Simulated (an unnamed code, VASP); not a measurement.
# Cross-check of SiP2 between VASP and the unnamed code

One calculation is typed for both programs; each brings its own data sets. How far apart do they land? Of the first pair: The structure shown is the start of the unnamed-code relaxation below; VASP solves that cell, so the two are compared at the walk's first step.

Program: unnamed-code development build. Level of theory: plane waves, with VASP 6.6.1 beside it; PBE with D3(BJ). Results are calculated unless marked as measured.

**1. The starting structure**

The cell holds 12 atoms: 8 P and 4 Si. Cell: a = 3.441 Å, b = 10.195 Å, c = 38.400 Å, α = 90.0°, β = 90.0°, γ = 90.0°. It derives from SiP2. Vacuum lies along c.

**2. The unnamed code: relaxation, PBE with D3(BJ)**

The unnamed code runs on its PAW soft_1 files.

The two programs are compared at the cell with which this relaxation starts, whose forces are those of its first step.

Input file input.yaml:

```yaml
crystal:
  lattice:
    - [3.44067778, 0.0, 0.0]
    - [0.0, 10.19462847, 0.0]
    - [0.0, 0.0, 38.4]
  atoms:
    - { symbol: P, position: [0.0, 0.24052424, 0.4269261096] }
    - { symbol: P, position: [0.5, 0.12552547, 0.4492033449] }
    - { symbol: P, position: [0.5, 0.5408466, 0.4506536466] }
    - { symbol: Si, position: [0.0, 0.41123187, 0.4648906121] }
    - { symbol: P, position: [0.0, 0.82844187, 0.4807070102] }
    - { symbol: Si, position: [0.5, 0.69448057, 0.4930368749] }
    - { symbol: Si, position: [0.5, 0.19448057, 0.5069631251] }
    - { symbol: P, position: [0.0, 0.32844187, 0.5192929898] }
    - { symbol: Si, position: [0.0, 0.91123187, 0.5351093879] }
    - { symbol: P, position: [0.5, 0.0408466, 0.5493463534] }
    - { symbol: P, position: [0.5, 0.62552547, 0.5507966551] }
    - { symbol: P, position: [0.0, 0.74052424, 0.5730738904] }
  periodic: [true, true, false]
kpoints:
  mp_grid: { grid: [6, 2, 1] }
hamiltonian:
  xc: pbe
  dispersion: d3bj
  pseudopotentials: { kind: paw, paw: { folder: soft_1 } }
scf:
  occupations: { method: fermi_dirac, width: 0.02 }
relax:
  f_tol: 0.01
  max_steps: 100
  cell: {}
output:
  write_density: true
  write_potential: true
  elf: true
  volumetric_format: npy
```

Launch:

```bash
> dft run input.yaml --threads 4 --pin off --max-ram 17510MiB --backend cpu --events-out ev --progress --plain --runs-dir out
```

Numbers of over 12 decimals in the logs are rounded to 6 here.

Output:

```text
Engine: dft (development build), aarch64-unknown-linux-gnu
Pseudopotentials: kind: paw
Pseudopotential: P, paw, valence charge 5, recommended cutoff 420 eV (normal), soft_1/P.paw
Pseudopotential: Si, paw, valence charge 4, recommended cutoff 420 eV (normal), soft_1/Si.paw
Functional definition: PBE
  parameter kappa = 0.804
  parameter beta = 0.066725
  exchange = pbe_x(kappa = kappa, mu = beta*pi^2/3)
  correlation = pbe_c(beta = beta)
Crystal: 12 atoms, lattice volume = 1346.935 Å³
Basis set: ecut = 420 eV, 26321 PW (Γ), exchange–correlation on 48×144×540 points (8 copies of the dense FFT grid, shifted against one another)
Bands: 40, of which v1, the nominal top of the filled ones, is band 28 counted from 1 (27 counted from 0)
Symmetry: 4 space group operations
Space group: Pmc21 (ITA 26), of the structure as read, at distance tolerance 1.1e-4 Å
k-points: 8 of 12
Non-local potential: P, projectors of the file, l = 0: 2, l = 1: 2, l = 2: 1
Non-local potential: Si, projectors of the file, l = 0: 2, l = 1: 2, l = 2: 1
PAW form: soft (Blöchl's): semilocal exchange-correlation on the pseudo side does not see the compensation charge
PAW one-centre angular grid: P, 110 points (default); XC on 64 Gauss nodes
PAW one-centre angular grid: Si, 110 points (default); XC on 64 Gauss nodes
Initial density: superposition of atomic densities (neutral atoms: chi_scale 0, normalization atom)
Initial wavefunctions: pseudopotential atomic-orbital guess
Functional: x = pbe(κ = 0.804, μ = 0.219515), c = pbe(β = 0.066725)
iter 1 solved again at ethr=8.50e-3 eV; its pass at ethr=1.00e-1 eV (dr2=4.76e0 eV) is discarded
SCF iter   1: F=—  HF=-8594.618854 eV  |F-HF|=—  |Δ(HF+E_count)|=         —  Δρ=1.86e-2  dr2=4.76e0  ethr=9.22e-5 (applied; sched 8.50e-3)  ⟨swp⟩=2.4  Hψ=3421  notcnv=0  defer=3
PPCG with updated residuals, in single precision, makes this SCF's iterations, and the Davidson solver those that may end it; pin scf.eigensolver.kind: davidson to have it make every one
preconditioner: auto → Resta (q_TF=auto, 1.606 Å⁻¹)  ε∞=1.7  [insulator: Δε(μ)=1.657 eV  Ē_g=8.893 eV  σ=0.020 eV  W_gap=1.00  n_scr=82 (ndim 8)  ℏωp=7.6 eV  f_vac=0.768  D(μ)=0.00/eV (n_scr^D=0)  ε∞_Penn≈1.7  vacuum switching on, ρ_ref=5.7e-3 e/Å³]
SCF iter   2: F=—  HF=-8593.497820 eV  |F-HF|=—  |Δ(HF+E_count)|=    1.12e0  Δρ=8.76e-3  dr2=8.21e-1  ethr=8.50e-3  ⟨swp⟩=2.0  Hψ=957  notcnv=0
SCF iter   3: F=—  HF=-8593.389355 eV  |F-HF|=—  |Δ(HF+E_count)|=   1.08e-1  Δρ=2.42e-3  dr2=2.53e-1  ethr=1.47e-3  ⟨swp⟩=3.0  Hψ=1012  notcnv=0
SCF iter   4: F=—  HF=-8593.345625 eV  |F-HF|=—  |Δ(HF+E_count)|=   4.37e-2  Δρ=7.93e-4  dr2=2.82e-2  ethr=4.52e-4  ⟨swp⟩=3.2  Hψ=1207  notcnv=0
SCF iter   5: F=—  HF=-8593.342350 eV  |F-HF|=—  |Δ(HF+E_count)|=   3.27e-3  Δρ=2.90e-4  dr2=2.55e-3  ethr=5.04e-5  ⟨swp⟩=3.1  Hψ=1138  notcnv=0
SCF iter   6: F=—  HF=-8593.342201 eV  |F-HF|=—  |Δ(HF+E_count)|=   1.49e-4  Δρ=1.15e-4  dr2=1.41e-4  ethr=4.56e-6  ⟨swp⟩=3.1  Hψ=1069  notcnv=0
SCF iter   7: F=—  HF=-8593.342360 eV  |F-HF|=—  |Δ(HF+E_count)|=   1.58e-4  Δρ=3.86e-5  dr2=2.36e-5  ethr=2.51e-7  ⟨swp⟩=3.0  Hψ=1111  notcnv=0
SCF iter   8: F=—  HF=-8593.342378 eV  |F-HF|=—  |Δ(HF+E_count)|=   1.78e-5  Δρ=1.10e-5  dr2=1.61e-6  ethr=4.21e-8  ⟨swp⟩=3.1  Hψ=1047  notcnv=0
SCF iter   9: F=—  HF=-8593.342380 eV  |F-HF|=—  |Δ(HF+E_count)|=   2.07e-6  Δρ=2.72e-6  dr2=1.45e-7  ethr=2.87e-9  ⟨swp⟩=3.0  Hψ=1128  notcnv=0
iter 10 solved again at ethr=4.19e-11 eV; its pass at ethr=2.58e-10 eV (dr2=2.35e-8 eV) is discarded
SCF iter  10: F=-8593.342380 eV  HF=-8593.342380 eV  |F-HF|=9.98e-9  |Δ(HF+E_count)|=   1.03e-7  Δρ=8.60e-7  dr2=2.37e-8  ethr=4.19e-11  ⟨swp⟩=2.0  Hψ=1681  notcnv=0
SCF 1 converged in 10 iterations: F = -8593.342380 eV  dr2 = 2.37e-8
  Residual-converged pass: ⟨swp⟩=10.1  Hψ=2097  notcnv=0  reapply=2  max |occ|·‖R‖ = 9.3e-9 eV (tolerance 1.0e-8 eV)  dr2=2.41e-8  dr2_onsite=7.15e-11  max |Δocc| = 1.0e-22
  greatest PAW one-centre occupation: 0.805 electrons in one spin orbital (limit 2), on the P atom at site 10 (counted from 0), in its partial waves of l = 0
relax step   1: F+E_penalty+E_count = -8593.34237971 eV  Δ(F+E_penalty+E_count) = +0.000e0 eV  max|allowed force component| = 2.368e-1 eV/Å  Δτ_max = 0.0000 Å  P = -0.198 N/m  Ω = 1346.935 Å³  fix = [c, alpha, beta]  reactions: c +0.000 N/m  (10 SCF iters, dr2 threshold 1.00e-7 eV, accepted)
Crystal: 12 atoms, lattice volume = 1320.945 Å³
Basis set: ecut = 420 eV, 25879 PW (Γ), exchange–correlation on 48×144×540 points (8 copies of the dense FFT grid, shifted against one another)
Initial density: handed on by an earlier stage of this run
Initial wavefunctions: those handed on with the density
iter 1 solved again at ethr=5.83e-5 eV; its pass at ethr=1.00e-1 eV (dr2=3.26e-2 eV) is discarded
[...]
SCF iter   2: F=—  HF=-8593.419776 eV  |F-HF|=—  |Δ(HF+E_count)|=   4.17e-6  Δρ=2.52e-6  dr2=9.84e-9  ethr=5.79e-11  ⟨swp⟩=9.6  Hψ=1986  notcnv=0
SCF iter   3: F=—  HF=-8593.419776 eV  |F-HF|=—  |Δ(HF+E_count)|=   6.55e-8  Δρ=7.45e-7  dr2=3.11e-9  ethr=1.76e-11  ⟨swp⟩=3.5  Hψ=890  notcnv=0
SCF iter   4: F=—  HF=-8593.419776 eV  |F-HF|=—  |Δ(HF+E_count)|=   5.82e-9  Δρ=1.67e-7  dr2=1.28e-9  ethr=5.56e-12  ⟨swp⟩=3.9  Hψ=1025  notcnv=0
iter 5 solved again at ethr=1.00e-12 eV; its pass at ethr=2.28e-12 eV (dr2=4.60e-11 eV) is discarded
SCF iter   5: F=-8593.419776 eV  HF=-8593.419776 eV  |F-HF|=5.28e-11  |Δ(HF+E_count)|=   1.23e-9  Δρ=5.73e-8  dr2=4.56e-11  ethr=1.00e-12  ⟨swp⟩=2.0  Hψ=1367  notcnv=0
SCF 7 converged in 5 iterations: F = -8593.419776 eV  dr2 = 4.56e-11
  Residual-converged pass: ⟨swp⟩=8.0  Hψ=1559  notcnv=0  reapply=2  max |occ|·‖R‖ = 9.7e-9 eV (tolerance 1.0e-8 eV)  dr2=4.58e-11  dr2_onsite=2.21e-13  max |Δocc| = 2.8e-23
relax step   7: F+E_penalty+E_count = -8593.41977627 eV  Δ(F+E_penalty+E_count) = +2.875e-4 eV  max|allowed force component| = 3.227e-3 eV/Å  Δτ_max = 0.0000 Å  P = -0.004 N/m  Ω = 1286.739 Å³  fix = [c, alpha, beta]  reactions: c +0.000 N/m  stress off target by 4.11e-3 N/m on what of the cell is left free  SCF on the basis re-selected at this cell (its energy is not comparable with the rows above)  (5 SCF iters)
basis re-selected at this cell: Δ(F+E_penalty+E_count) = +2.875e-4 eV, ΔP = -0.000 N/m vs the last step (what re-selecting the basis moved, of the pressure what is left beyond the Pulay correction that the steps carried, after the strain that the cell walked since its last selection, with what the two solves' SCF thresholds leave and, on support functions, any second-order correction that the steps lacked; it is no m [...]
WARN: The output density's exchange-correlation potential varies sharply where the density is thin. Do not read a vacuum level from v_tot or v_xc, or from such a field of the output density. On a cell that repeats whose density bears no net charge and no dipole along the vacuum's axis use v_es (v_loc + v_h of the components); under efield.dipole_correction with no amplitude use v_es + v_field, which holds any externa [...]
SCF converged after 5 iterations
Free energy (F): -8593.419776 eV
Harris-Foulkes:  -8593.419776 eV  (|F-HF|=5.28e-11)
Internal energy: -8593.419776 eV  (E = F + TS)
E sigma→0 (E₀):  -8593.419776 eV
Fermi energy:    -4.786017 eV
--- Per-component energies (eV) ---
  E_band       = -613.684999
  E_kinetic    = 712.490186
  E_local      = -64083.675393  (includes V_loc(G=0)·N_el)
  E_nonlocal   = 350.843131
  E_hartree    = 31576.047217
  E_xc         = -808.045184
  E_vxc        = -677.563606  (∫ρ·V_xc dr)
  E_paw        = -6511.513309  (= ΣΔE_a)
  E_vpaw       = -67.873661  (= ΣTr[D̂ρ^β])
  E_aug_tail   = 0.000145  (compensation charges beyond the density's cutoff)
  E_ewald      = 30173.546875
  E_disp       = -3.113444  (pairwise vdW)
  E_smearing   = -0.000000  (= −TS)
  E_closure    = -0.000000  (closes the sum)
  Σ components = -8593.419776   (vs F -8593.419776, Δ=0.00e0)
--- Forces (eV/Å), atoms counted from 1 ---
  atom   1  P      0.00000000    -0.00114019     0.00322693
  atom   2  P      0.00000000    -0.00144162    -0.00042278
  atom   3  P      0.00000000     0.00084416     0.00237828
  atom   4  Si     0.00000000     0.00138445     0.00128305
  atom   5  P      0.00000000     0.00137598     0.00194015
  atom   6  Si     0.00000000    -0.00102358     0.00161359
  atom   7  Si     0.00000000    -0.00102358    -0.00161359
  atom   8  P      0.00000000     0.00137598    -0.00194015
  atom   9  Si     0.00000000     0.00138445    -0.00128305
  atom  10  P      0.00000000     0.00084416    -0.00237828
  atom  11  P      0.00000000    -0.00144162     0.00042278
  atom  12  P      0.00000000    -0.00114019    -0.00322693
  max |Σ_I F_I| component (acoustic sum rule): 1.61e-6 eV/Å
--- 2D stress c σ (N/m, compression-positive) ---
       -0.003421       0.000000       0.000000
        0.000000      -0.004107       0.000000
        0.000000       0.000000       0.000000
  P = ½ c Tr σ = -0.0038 N/m
--- Band table (eV; the first three rows and the last of 8) ---
  k-point 0: bands = [... 24 lower, -6.5228, -6.2940, -6.1587, -5.4268, -4.1128, -4.0562, -3.1981, -2.8165, ... 8 higher]
  k-point 1: bands = [... 24 lower, -6.3929, -6.3929, -5.5230, -5.5230, -4.1263, -4.1263, -2.9689, -2.9689, ... 8 higher]
  k-point 2: bands = [... 24 lower, -6.6192, -6.4481, -6.1183, -5.7155, -3.1734, -2.9488, -2.5113, -2.3988, ... 8 higher]
  k-point 7: bands = [... 24 lower, -6.8598, -6.8598, -6.4308, -6.4308, -3.6606, -3.6606, -3.4569, -3.4569, ... 8 higher]
  ° read free of the cell's end (the report's vacuum.weakly_bound_levels)
fft plans: ranked — 0 lengths (probe disabled); 4 noted on the structural route
--- Relaxed structure (6 steps of the walk, 6 accepted, 1 SCFs on fresh bases) ---
  F+E_penalty+E_count = -8593.41977627 eV   max|allowed force component| = 3.227e-3 eV/Å   (the final SCF, on the basis selected at the relaxed cell)
  cell:  # Å, volume = 1286.7393 Å³
    - [3.434255, 0.0, 0.0]
    - [0.0, 9.757237, 0.0]
    - [0.0, 0.0, 38.4]
  atoms:
    - { symbol: P, position: [0, 0.228740, 0.427498] }
    - { symbol: P, position: [0.5, 0.111409, 0.451659] }
    - { symbol: P, position: [0.5, 0.547333, 0.447035] }
    - { symbol: Si, position: [0, 0.413415, 0.463319] }
    - { symbol: P, position: [0, 0.841917, 0.480891] }
    - { symbol: Si, position: [0.5, 0.698237, 0.491835] }
    - { symbol: Si, position: [0.5, 0.198237, 0.508165] }
    - { symbol: P, position: [0, 0.341917, 0.519109] }
    - { symbol: Si, position: [0, 0.913415, 0.536681] }
    - { symbol: P, position: [0.5, 0.047333, 0.552965] }
    - { symbol: P, position: [0.5, 0.611409, 0.548341] }
    - { symbol: P, position: [0, 0.728740, 0.572502] }
```

Elapsed: 2 min, on 4 threads of Arm Neoverse V1, shared host; peak memory 2 GiB.

In the SCF lines HF is the Harris–Foulkes energy and dr2 the Hartree energy of the density residual, in eV; the loop may stop once dr2 is under the threshold and the program's other checks hold. Hψ counts applications of the Hamiltonian.

(Continued in part 2 of 2.)

[Lines on the potential files, build, host, timing and source positions are cut from VASP's logs without a mark.]

[Logs are printed without paths, hosts, clocks, repeated set-up lines and the standing remarks that a program may print on its own settings, such as how far it seeks lower states.]

[Hosts, paths, dates, database ids (printed as entryN), source tags and the programs' standing remarks are cut or masked in the printed files.]

[VASP runs that did not converge can be left out without a line of their own.]
